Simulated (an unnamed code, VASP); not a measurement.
## YSb in two plane-wave programs

One calculation is typed for both programs; each brings its own data sets and cutoff. How far apart do they land? The cell is taken from a series of VASP runs on this material, whose earlier steps may have relaxed, scaled or displaced it; both programs get it as it stands.

Program: the unnamed code. Level of theory: plane waves, with VASP 6.6.1 beside it; band structure at HSE06, spin-orbit coupling. Results are calculated unless marked as measured.

## Step 1: Set-up

It takes space group Fm-3m (No. 225, cubic). Conventional cell: a = 6.165 Å, b = 6.165 Å, c = 6.165 Å, α = 90.00°, β = 90.00°, γ = 90.00°. Nearest to Sb lie 6 Y at 3.08 Å. Nearest to Y lie 6 Sb at 3.08 Å. Farther neighbours are not listed.

Structure file:

```cif
data_structure
_symmetry_space_group_name_H-M 'Fm-3m'
_symmetry_Int_Tables_number 225
_cell_length_a 6.1645
_cell_length_b 6.1645
_cell_length_c 6.1645
_cell_angle_alpha 90.000
_cell_angle_beta 90.000
_cell_angle_gamma 90.000
_cell_volume 234.26
loop_
_atom_site_label
_atom_site_type_symbol
_atom_site_symmetry_multiplicity
_atom_site_Wyckoff_symbol
_atom_site_fract_x
_atom_site_fract_y
_atom_site_fract_z
_atom_site_occupancy
Sb1 Sb 4 a 0.00000 0.00000 0.00000 1
Y1 Y 4 b 0.50000 0.00000 0.00000 1
```

## Step 2: unnamed code: band structure, HSE06, spin-orbit coupling

The unnamed code runs on its fully relativistic PAW (standard-fr) files.

With cell and atoms fixed, the geometry can't cause a difference; cores, projectors, grids and the points listed under the comparison can.

Contents of input.yaml:

```yaml
crystal:
  lattice:
    - [0.0, 3.08225, 3.08225]
    - [3.08225, 0.0, 3.08225]
    - [3.08225, 3.08225, 0.0]
  atoms:
    - { symbol: Sb, position: [0.0, 0.0, 0.0] }
    - { symbol: "Y", position: [0.5, 0.5, 0.5] }
hamiltonian:
  xc: { exchange: pbe, correlation: pbe, exx: { coeff: 0.25, omega: 0.2 } }
  pseudopotentials: { kind: paw_fr }
magnetization:
  noncollinear: true
  spin_orbit: true
kpoints:
  mp_grid: { grid: [4, 4, 4] }
  band_path:
    path:
      - [0.0, 0.0, 0.0]
      - [0.5, 0.0, 0.5]
      - [0.5, 0.22222, 0.72222]
      - [0.40278, 0.34722, 0.75]
      - [0.125, 0.125, 0.25]
      - [0.27778, 0.27778, 0.27778]
      - [0.55556, 0.38889, 0.55556]
      - [0.58333, 0.25, 0.66667]
      - [0.5, 0.30556, 0.69444]
      - [0.48611, 0.48611, 0.52778]
      - [0.625, 0.25, 0.625]
      - [0.5, 0.0, 0.5]
    npoints: 1
scf:
  occupations: { method: gaussian, width: 0.03 }
  n_extra_bands: 14
output:
  forces: true
  stress: true
  eigenvalues: true
```

The run is started by

```console
> dft run input.yaml --threads 4 --pin off --max-ram 9216MiB --backend cpu --events-out ev --progress --plain --runs-dir out
```

Numbers of over 12 decimals in the logs are rounded to 6 here.

Log:

```text
Warning: output.stress: scf.convergence.dr2_threshold = 1e-7 eV (the SCF's general default) is looser than the 2e-10 eV advised for a printed stress (1e-10 eV for each atom of the cell: 2). What an SCF threshold leaves in a stress goes as its square root, and in the free energy as the threshold itself, and one threshold admits the most on a small cell: [figures from the program's tests cut] Set scf.convergence.dr2_threshold to 2e-10 eV or tighter. The threshold is an SCF's pass mark: one that does not reach it within its budget of iterations ends unconverged, or closes short of it on a stop that the run arms, and scf.convergence.dr2_threshold's page says what that costs each kind of run
Warning: output.stress: scf.exx.energy_threshold = 1e-6 eV is looser than the 2e-8 eV advised for a stress under a hybrid functional (1e-8 eV for each atom of the cell: 2). Every SCF of the exchange loop can meet its threshold on dr2 while the loop round them stops early: no threshold on dr2 bounds what that leaves in the stress. Set scf.exx.energy_threshold to 2e-8 eV or tighter. The threshold is the loop's pass mark: a loop that does not reach it within its budget of cycles ends unconverged, and scf.exx.energy_threshold's page has the law
scf.n_extra_bands = 14 over 26 filled bands (N_el = 26.0): the run solves 40 bands
Engine: dft, aarch64-unknown-linux-gnu
Pseudopotentials: kind: paw_fr
Pseudopotential: Sb, paw_fr, valence charge 15, recommended cutoff 420 eV (normal), Sb.paw#standard-fr
Pseudopotential: Y, paw_fr, valence charge 11, recommended cutoff 420 eV (normal), Y.paw#standard-fr
Functional definition: unnamed
  parameter a_1 = 0.25
  parameter omega_1 = 0.2/angstrom
  exchange = pbe_x + (-a_1)*pbe_x_sr(omega_1) + a_1*exact_x_sr(omega_1)
  correlation = pbe_c
non-collinear run that drives no moment, with spin-orbit: no starting moment large enough to seed its density (crystal.atoms[].spin), no starting occupations that ask for one, no magnetisation constraint and no magnetic field, so the semilocal B_xc is pinned to zero
Crystal: 2 atoms, lattice volume = 58.564 Å³
Basis set: ecut = 420 eV, 1139 PW (Γ), exchange–correlation on 60×60×60 points (8 copies of the dense FFT grid, shifted against one another)
Bands: 40, of which v1, the nominal top of the filled ones, is band 26 counted from 1 (25 counted from 0)
Symmetry: 48 space group operations + 48 with time reversal
Magnetic group: BNS 225.117 (UNI 1619), of the structure as read, at distance tolerance 3.9e-5 Å
k-points: 8 of 64
Projection manifold: j_resolved (fully-relativistic pseudo-atomic orbitals)
Non-local potential: Sb, projectors of the file, l = 0: 2, l = 1: 4, l = 2: 4, l = 3: 4
Non-local potential: Y, projectors of the file, l = 0: 3, l = 1: 4, l = 2: 4, l = 3: 2
PAW form: soft (Blöchl's): semilocal exchange-correlation on the pseudo side does not see the compensation charge
PAW frozen core: Sb, regenerated for the run's functional, and the local potential with it (the file was generated under x = pbe(κ = 0.804, μ = 0.219515), c = pbe(β = 0.066725))
PAW frozen core: Y, regenerated for the run's functional, and the local potential with it (the file was generated under x = pbe(κ = 0.804, μ = 0.219515), c = pbe(β = 0.066725))
PAW one-centre angular grid: Sb, 590 points (default); XC on 160 Gauss nodes
PAW one-centre angular grid: Y, 590 points (default); XC on 64 Gauss nodes
Initial density: superposition of atomic densities (chi_scale 0.1, normalization cell, long waves kept (reshape's long-wave potential 0.00 eV rms))
Initial wavefunctions: pseudopotential atomic-orbital guess
Functional: x = pbe(κ = 0.804, μ = 0.219515), c = pbe(β = 0.066725), warm-up for x = pbe(κ = 0.804, μ = 0.219515) + 0.25 (exact − pbe) at short range (hse, ω = 0.2 Å⁻¹), c = pbe(β = 0.066725)
SCF iter   1: F=—  HF=-10338.712662 eV  |F-HF|=—  |Δ(HF+E_count)|=         —  Δρ=2.80e-2  dr2=5.03e-1  dr2_m=0.00e0 (ungated)  ethr=1.00e-1  |M|=0.00e0 ∫|m|=0.00e0 μB  |m|>n=0.0e0 m-floor=0.0e0 τ_xc=0.0e0  β_m=0.30  ⟨swp⟩=5.8  Hψ=1088  notcnv=0
preconditioner: auto → none  [insulator: Δε(μ)=0.279 eV  Ē_g=7.678 eV  σ=0.030 eV  W_gap=1.00  n_scr=14 (ndim 8)  ℏωp=13.7 eV  f_vac=0.000  D(μ)=0.00/eV (n_scr^D=0)]
SCF iter   2: F=—  HF=-10338.605871 eV  |F-HF|=—  |Δ(HF+E_count)|=   1.07e-1  Δρ=1.57e-2  dr2=1.01e-1  dr2_m=0.00e0 (ungated)  ethr=1.94e-3  |M|=0.00e0 ∫|m|=0.00e0 μB  |m|>n=0.0e0 m-floor=0.0e0 τ_xc=0.0e0  β_m=0.39  ⟨swp⟩=4.0  Hψ=884  notcnv=0  defer=2
SCF iter   3: F=—  HF=-10338.612685 eV  |F-HF|=—  |Δ(HF+E_count)|=   6.81e-3  Δρ=7.56e-3  dr2=2.03e-2  dr2_m=0.00e0 (ungated)  ethr=3.90e-4  |M|=0.00e0 ∫|m|=0.00e0 μB  |m|>n=0.0e0 m-floor=0.0e0 τ_xc=0.0e0  β_m=0.58  ⟨swp⟩=3.0  Hψ=674  notcnv=0
iter 4 solved again at ethr=1.67e-6 eV; its pass at ethr=7.82e-5 eV (dr2=4.35e-4 eV) is discarded
SCF iter   4: F=—  HF=-10338.621703 eV  |F-HF|=—  |Δ(HF+E_count)|=   9.02e-3  Δρ=9.46e-4  dr2=4.63e-4  dr2_m=0.00e0 (ungated)  ethr=1.67e-6  |M|=0.00e0 ∫|m|=0.00e0 μB  |m|>n=0.0e0 m-floor=0.0e0 τ_xc=0.0e0  β_m=0.62  ⟨swp⟩=4.4  Hψ=1438  notcnv=0  defer=4
[...]
Frozen-core exchange: fock
iter 1 solved again at ethr=1.19e-4 eV; its pass at ethr=1.00e-1 eV (dr2=3.08e-2 eV) is discarded
SCF iter   1: F=—  HF=-10339.588033 eV  |F-HF|=—  |Δ(HF+E_count)|=         —  Δρ=5.25e-3  dr2=3.64e-2  dr2_m=0.00e0 (ungated)  ethr=1.19e-4  |M|=0.00e0 ∫|m|=0.00e0 μB  |m|>n=0.0e0 m-floor=0.0e0 τ_xc=0.0e0  β_m=0.30  ⟨swp⟩=4.8  Hψ=1476  notcnv=0
preconditioner: auto → none  [insulator: Δε(μ)=0.271 eV  Ē_g=9.218 eV  σ=0.030 eV  W_gap=1.00  n_scr=14 (ndim 8)  ℏωp=13.7 eV  f_vac=0.000  D(μ)=0.00/eV (n_scr^D=0)]
SCF iter   2: F=—  HF=-10339.576561 eV  |F-HF|=—  |Δ(HF+E_count)|=   1.15e-2  Δρ=2.60e-3  dr2=5.96e-3  dr2_m=0.00e0 (ungated)  ethr=1.19e-4  |M|=0.00e0 ∫|m|=0.00e0 μB  |m|>n=0.0e0 m-floor=0.0e0 τ_xc=0.0e0  β_m=0.39  ⟨swp⟩=3.2  Hψ=740  notcnv=0  defer=2
SCF iter   3: F=—  HF=-10339.574827 eV  |F-HF|=—  |Δ(HF+E_count)|=   1.73e-3  Δρ=1.08e-3  dr2=8.77e-4  dr2_m=0.00e0 (ungated)  ethr=2.02e-5  |M|=0.00e0 ∫|m|=0.00e0 μB  |m|>n=0.0e0 m-floor=0.0e0 τ_xc=0.0e0  β_m=0.62  ⟨swp⟩=3.2  Hψ=782  notcnv=0  defer=2
SCF iter   4: F=—  HF=-10339.580062 eV  |F-HF|=—  |Δ(HF+E_count)|=   5.24e-3  Δρ=5.55e-4  dr2=2.96e-4  dr2_m=0.00e0 (ungated)  ethr=1.19e-6  |M|=0.00e0 ∫|m|=0.00e0 μB  |m|>n=0.0e0 m-floor=0.0e0 τ_xc=0.0e0  β_m=0.62  ⟨swp⟩=4.2  Hψ=870  notcnv=0
SCF iter   5: F=—  HF=-10339.579965 eV  |F-HF|=—  |Δ(HF+E_count)|=   9.76e-5  Δρ=4.82e-5  dr2=9.61e-6  dr2_m=0.00e0 (ungated)  ethr=1.08e-6  |M|=0.00e0 ∫|m|=0.00e0 μB  |m|>n=0.0e0 m-floor=0.0e0 τ_xc=0.0e0  β_m=0.64  ⟨swp⟩=3.0  Hψ=566  notcnv=0
SCF iter   6: F=-10339.580034 eV  HF=-10339.580037 eV  |F-HF|=2.59e-6  |Δ(HF+E_count)|=   7.17e-5  Δρ=6.88e-5  dr2=4.11e-6  dr2_m=0.00e0 (ungated)  ethr=3.52e-9  |M|=0.00e0 ∫|m|=0.00e0 μB  |m|>n=0.0e0 m-floor=0.0e0 τ_xc=0.0e0  ⟨swp⟩=4.9  Hψ=1010  notcnv=0  defer=4
SCF 2 stopped early in 6 iterations: F = -10339.580034 eV  dr2 = 4.11e-6
hybrid outer 1: dexx = +5.903e-3 eV, tail = 2.59e-5 eV
Projection manifold: j_resolved (fully-relativistic pseudo-atomic orbitals)
Exchange kernel: α = 0.2500, screened, ω = 0.2000 Å⁻¹, Wigner–Seitz truncation, v(0) = 1115.6682 eV·Å³, q-mesh 4×4×4, nearest image of the exchange supercell L = 17.44 Å, pair-density grid 18×18×18, without the augmentation charges, whose exchange is taken in its separable form by FFT convolution over the k-point mesh (sized by the pseudopotential files, 24×24×24 at the most), smooth part of the exact exchange by density-matrix convolution
Frozen-core exchange: fock
SCF iter   1: F=—  HF=-10339.580003 eV  |F-HF|=—  |Δ(HF+E_count)|=         —  Δρ=5.06e-5  dr2=1.89e-6  dr2_m=0.00e0 (ungated)  ethr=4.98e-7  |M|=0.00e0 ∫|m|=0.00e0 μB  |m|>n=0.0e0 m-floor=0.0e0 τ_xc=0.0e0  β_m=0.30  ⟨swp⟩=4.9  Hψ=738  notcnv=0
preconditioner: auto → none  [insulator: Δε(μ)=0.342 eV  Ē_g=9.122 eV  σ=0.030 eV  W_gap=1.00  n_scr=14 (ndim 8)  ℏωp=13.7 eV  f_vac=0.000  D(μ)=0.00/eV (n_scr^D=0)]
SCF iter   2: F=—  HF=-10339.580003 eV  |F-HF|=—  |Δ(HF+E_count)|=   5.26e-7  Δρ=3.28e-5  dr2=1.53e-7  dr2_m=0.00e0 (ungated)  ethr=6.06e-9  |M|=0.00e0 ∫|m|=0.00e0 μB  |m|>n=0.0e0 m-floor=0.0e0 τ_xc=0.0e0  β_m=0.57  ⟨swp⟩=3.2  Hψ=588  notcnv=0
SCF iter   3: F=—  HF=-10339.580003 eV  |F-HF|=—  |Δ(HF+E_count)|=   7.59e-8  Δρ=9.16e-6  dr2=1.89e-8  dr2_m=0.00e0 (ungated)  ethr=5.09e-10  |M|=0.00e0 ∫|m|=0.00e0 μB  |m|>n=0.0e0 m-floor=0.0e0 τ_xc=0.0e0  β_m=0.57  ⟨swp⟩=3.5  Hψ=644  notcnv=0  defer=4
SCF iter   4: F=-10339.580003 eV  HF=-10339.580003 eV  |F-HF|=8.35e-10  |Δ(HF+E_count)|=   4.23e-9  Δρ=2.26e-6  dr2=1.40e-9  dr2_m=0.00e0 (ungated)  ethr=5.65e-11  |M|=0.00e0 ∫|m|=0.00e0 μB  |m|>n=0.0e0 m-floor=0.0e0 τ_xc=0.0e0  ⟨swp⟩=3.4  Hψ=772  notcnv=0  defer=2
SCF 3 converged in 4 iterations: F = -10339.580003 eV  dr2 = 1.40e-9
  Residual-converged pass: ⟨swp⟩=2.6  Hψ=526  notcnv=0  max |occ|·‖R‖ = 2.4e-6 eV (tolerance 2.4e-6 eV)  dr2=1.38e-9  dr2_m=0.00e0 (ungated)  dr2_onsite=2.07e-10  max |Δocc| = 3.7e-23
hybrid outer 2: dexx = +1.887e-7 eV, tail = 7.50e-9 eV, Δε = 2.35e-3 eV (about 6.65e-5 eV left of the loop's levels)
NSCF: frozen V_eff on 12 k-points
hybrid SCF converged: 2 outer / 10 inner (+7 warm-up), last move |dexx| = 1.89e-7 eV, tail = 7.50e-9 eV
Magnetization: |M| = 0.0000 μB,  M = (+0.0000, +0.0000, +0.0000) μB
Absolute magnetization: 0.0000 μB (∫|m|)
  site 0: m = (+0.0000, +0.0000, +0.0000) μB, |m| = 0.0000 μB  (R = 1.27 Å)
  site 1: m = (+0.0000, +0.0000, +0.0000) μB, |m| = 0.0000 μB  (R = 1.27 Å)
Free energy (F): -10339.580003 eV
Frozen-core exchange: fock
Harris-Foulkes:  -10339.580003 eV  (|F-HF|=8.35e-10)
Internal energy: -10339.580003 eV  (E = F + TS)
E sigma→0 (E₀):  -10339.580003 eV
Fermi energy:    10.002026 eV
--- Per-component energies (eV) ---
  E_band       = -316.530354
  E_kinetic    = 512.767184
  E_local      = -2199.539125  (includes V_loc(G=0)·N_el)
  E_nonlocal   = 412.551701
  E_hartree    = 928.076562
  E_xc         = -250.496076
  E_vxc        = -236.786658  (∫ρ·V_xc dr)
  E_exx        = -68.130327  (= α·E_x^exact, valence–valence)
  E_paw        = -7401.666008  (= ΣΔE_a)
  E_vpaw       = -525.415696  (= ΣTr[D̂ρ^β])
  E_aug_tail   = 0.000001  (compensation charges beyond the density's cutoff)
  E_ewald      = -2272.798895
  E_core_change = -0.345019  (= ΣΔE_core)
  E_smearing   = -0.000000  (= −TS)
  E_closure    = -0.000000  (closes the sum)
  Σ components = -10339.580003   (vs F -10339.580003, Δ=-1.82e-12)
--- Forces (eV/Å), atoms counted from 1 ---
  atom   1  Sb    -0.00000000     0.00000000    -0.00000000
  atom   2  Y      0.00000000    -0.00000000     0.00000000
  max |Σ_I F_I| component: 3.89e-29 eV/Å
--- Stress (GPa, compression-positive) ---
        0.710722      -0.000000       0.000000
       -0.000000       0.710722       0.000000
       -0.000000      -0.000000       0.710722
  P = ⅓ Tr σ = 0.7107 GPa (7.107 kbar)
--- Band table (eV; the first three rows and the last of 8) ---
  k-point 0: bands = [... 22 lower, 11.0548, 11.0548, 11.0548, 11.0548, 11.6359, 11.6359, 11.6359, 11.6359, ... 10 higher]
  k-point 1: bands = [... 22 lower, 8.6770, 8.6770, 8.9751, 8.9751, 12.4079, 12.4079, 12.4994, 12.4994, ... 10 higher]
  k-point 2: bands = [... 22 lower, 7.7904, 7.7904, 8.0822, 8.0822, 13.7456, 13.7456, 13.7781, 13.7781, ... 10 higher]
  k-point 7: bands = [... 22 lower, 7.2477, 7.2477, 7.5042, 7.5042, 12.9408, 12.9408, 13.0452, 13.0452, ... 10 higher]
```

The job ended after 1.7 min (4 threads of Arm Neoverse V2, shared host; peak memory 1.3 GiB; 6.1 min of CPU time).

Reading the cycles: dr2 is the Hartree energy of the density residual (eV), the measure of convergence; HF is the Harris–Foulkes estimate of the energy, which meets the free energy F at convergence.

[end of part 1 of 2]

[Lines on the potential files, build, host, timing and source positions are cut from VASP's logs without a mark.]

[Logs are printed without paths, hosts, clocks, repeated set-up lines and the standing remarks that a program may print on its own settings, such as how far it seeks lower states.]

[Hosts, paths, dates, database ids (printed as entryN), source tags and the programs' standing remarks are cut or masked in the printed files.]
